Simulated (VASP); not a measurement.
Set up this calculation in VASP 6.6.1, as the native input.

| Property | Result |
| --- | --- |
| Task | single point |
| Functional | PBE |
| Potentials or basis | VASP PAW PBE potentials, release 64 (K_sv, Au, Sb) |
| Cutoff | 520 eV |
| k mesh | 3 × 3 × 2 |
| Occupations | fermi-dirac, width 0.05 eV |
| Spin | no spin polarisation |
| Dipole correction | no |
| Further INCAR settings | ALGO = Fast; EDIFF = 1e-06; NBANDS = 40 |

The structure of K2Sb2Au3 (a cell with a defect) lies in POSCAR:

```
K2Sb2Au3
1.0
    6.2868641900      0.0000000000      0.0000000000
   -3.1434321000      5.4445841000      0.0000000000
   -3.1434321000      1.8148613700      7.2761750000
K Au Sb
2 3 2
Direct
    0.2999457603      0.3293101592      0.6149864455
    0.0840073100      0.9523238735      0.2109850299
    0.4853893892     -0.0493612827      0.0275787759
   -0.0144096387      0.5403952305     -0.0166102382
    0.5385256411      0.5308560244     -0.0004734630
    0.2448701357      0.7432578676      0.7307963319
    0.7565172588      0.2354172347      0.2650841960
```

These files were run (other wordings do the same):

INCAR

```
PREC = Accurate
ENCUT = 520
EDIFF = 1E-6
ISMEAR = -1
SIGMA = 0.05
LREAL = F
LASPH = T
NELM = 100
ALGO = Fast
ISIF = 2
LWAVE = F
LCHARG = F
GGA = PE
NBANDS = 40
```

KPOINTS

```
Automatic mesh
0
Gamma
  3 3 2
```

Potentials or basis: VASP PAW PBE potentials, release 64 (K_sv, Au, Sb).

Command:

```sh
$ cat potpaw_PBE.64/K_sv/POTCAR potpaw_PBE.64/Au/POTCAR potpaw_PBE.64/Sb/POTCAR > POTCAR
$ mpirun -np 1 vasp_std > vasp.out
```

It gave:

| Quantity | Value |
| --- | --- |
| Pressure | 1.6 GPa |
| Largest force | 0.362 eV/Å |
| Band gap on the k mesh | none (metal or under the smearing width) |

Caveat: the k mesh is coarse (spacing up to 0.43 Å⁻¹), so the values aren't converged.

Wall time 2.2 min on 1 thread of AMD EPYC 9R45 (Zen 5) (shared host), peak memory 0.36 GiB.
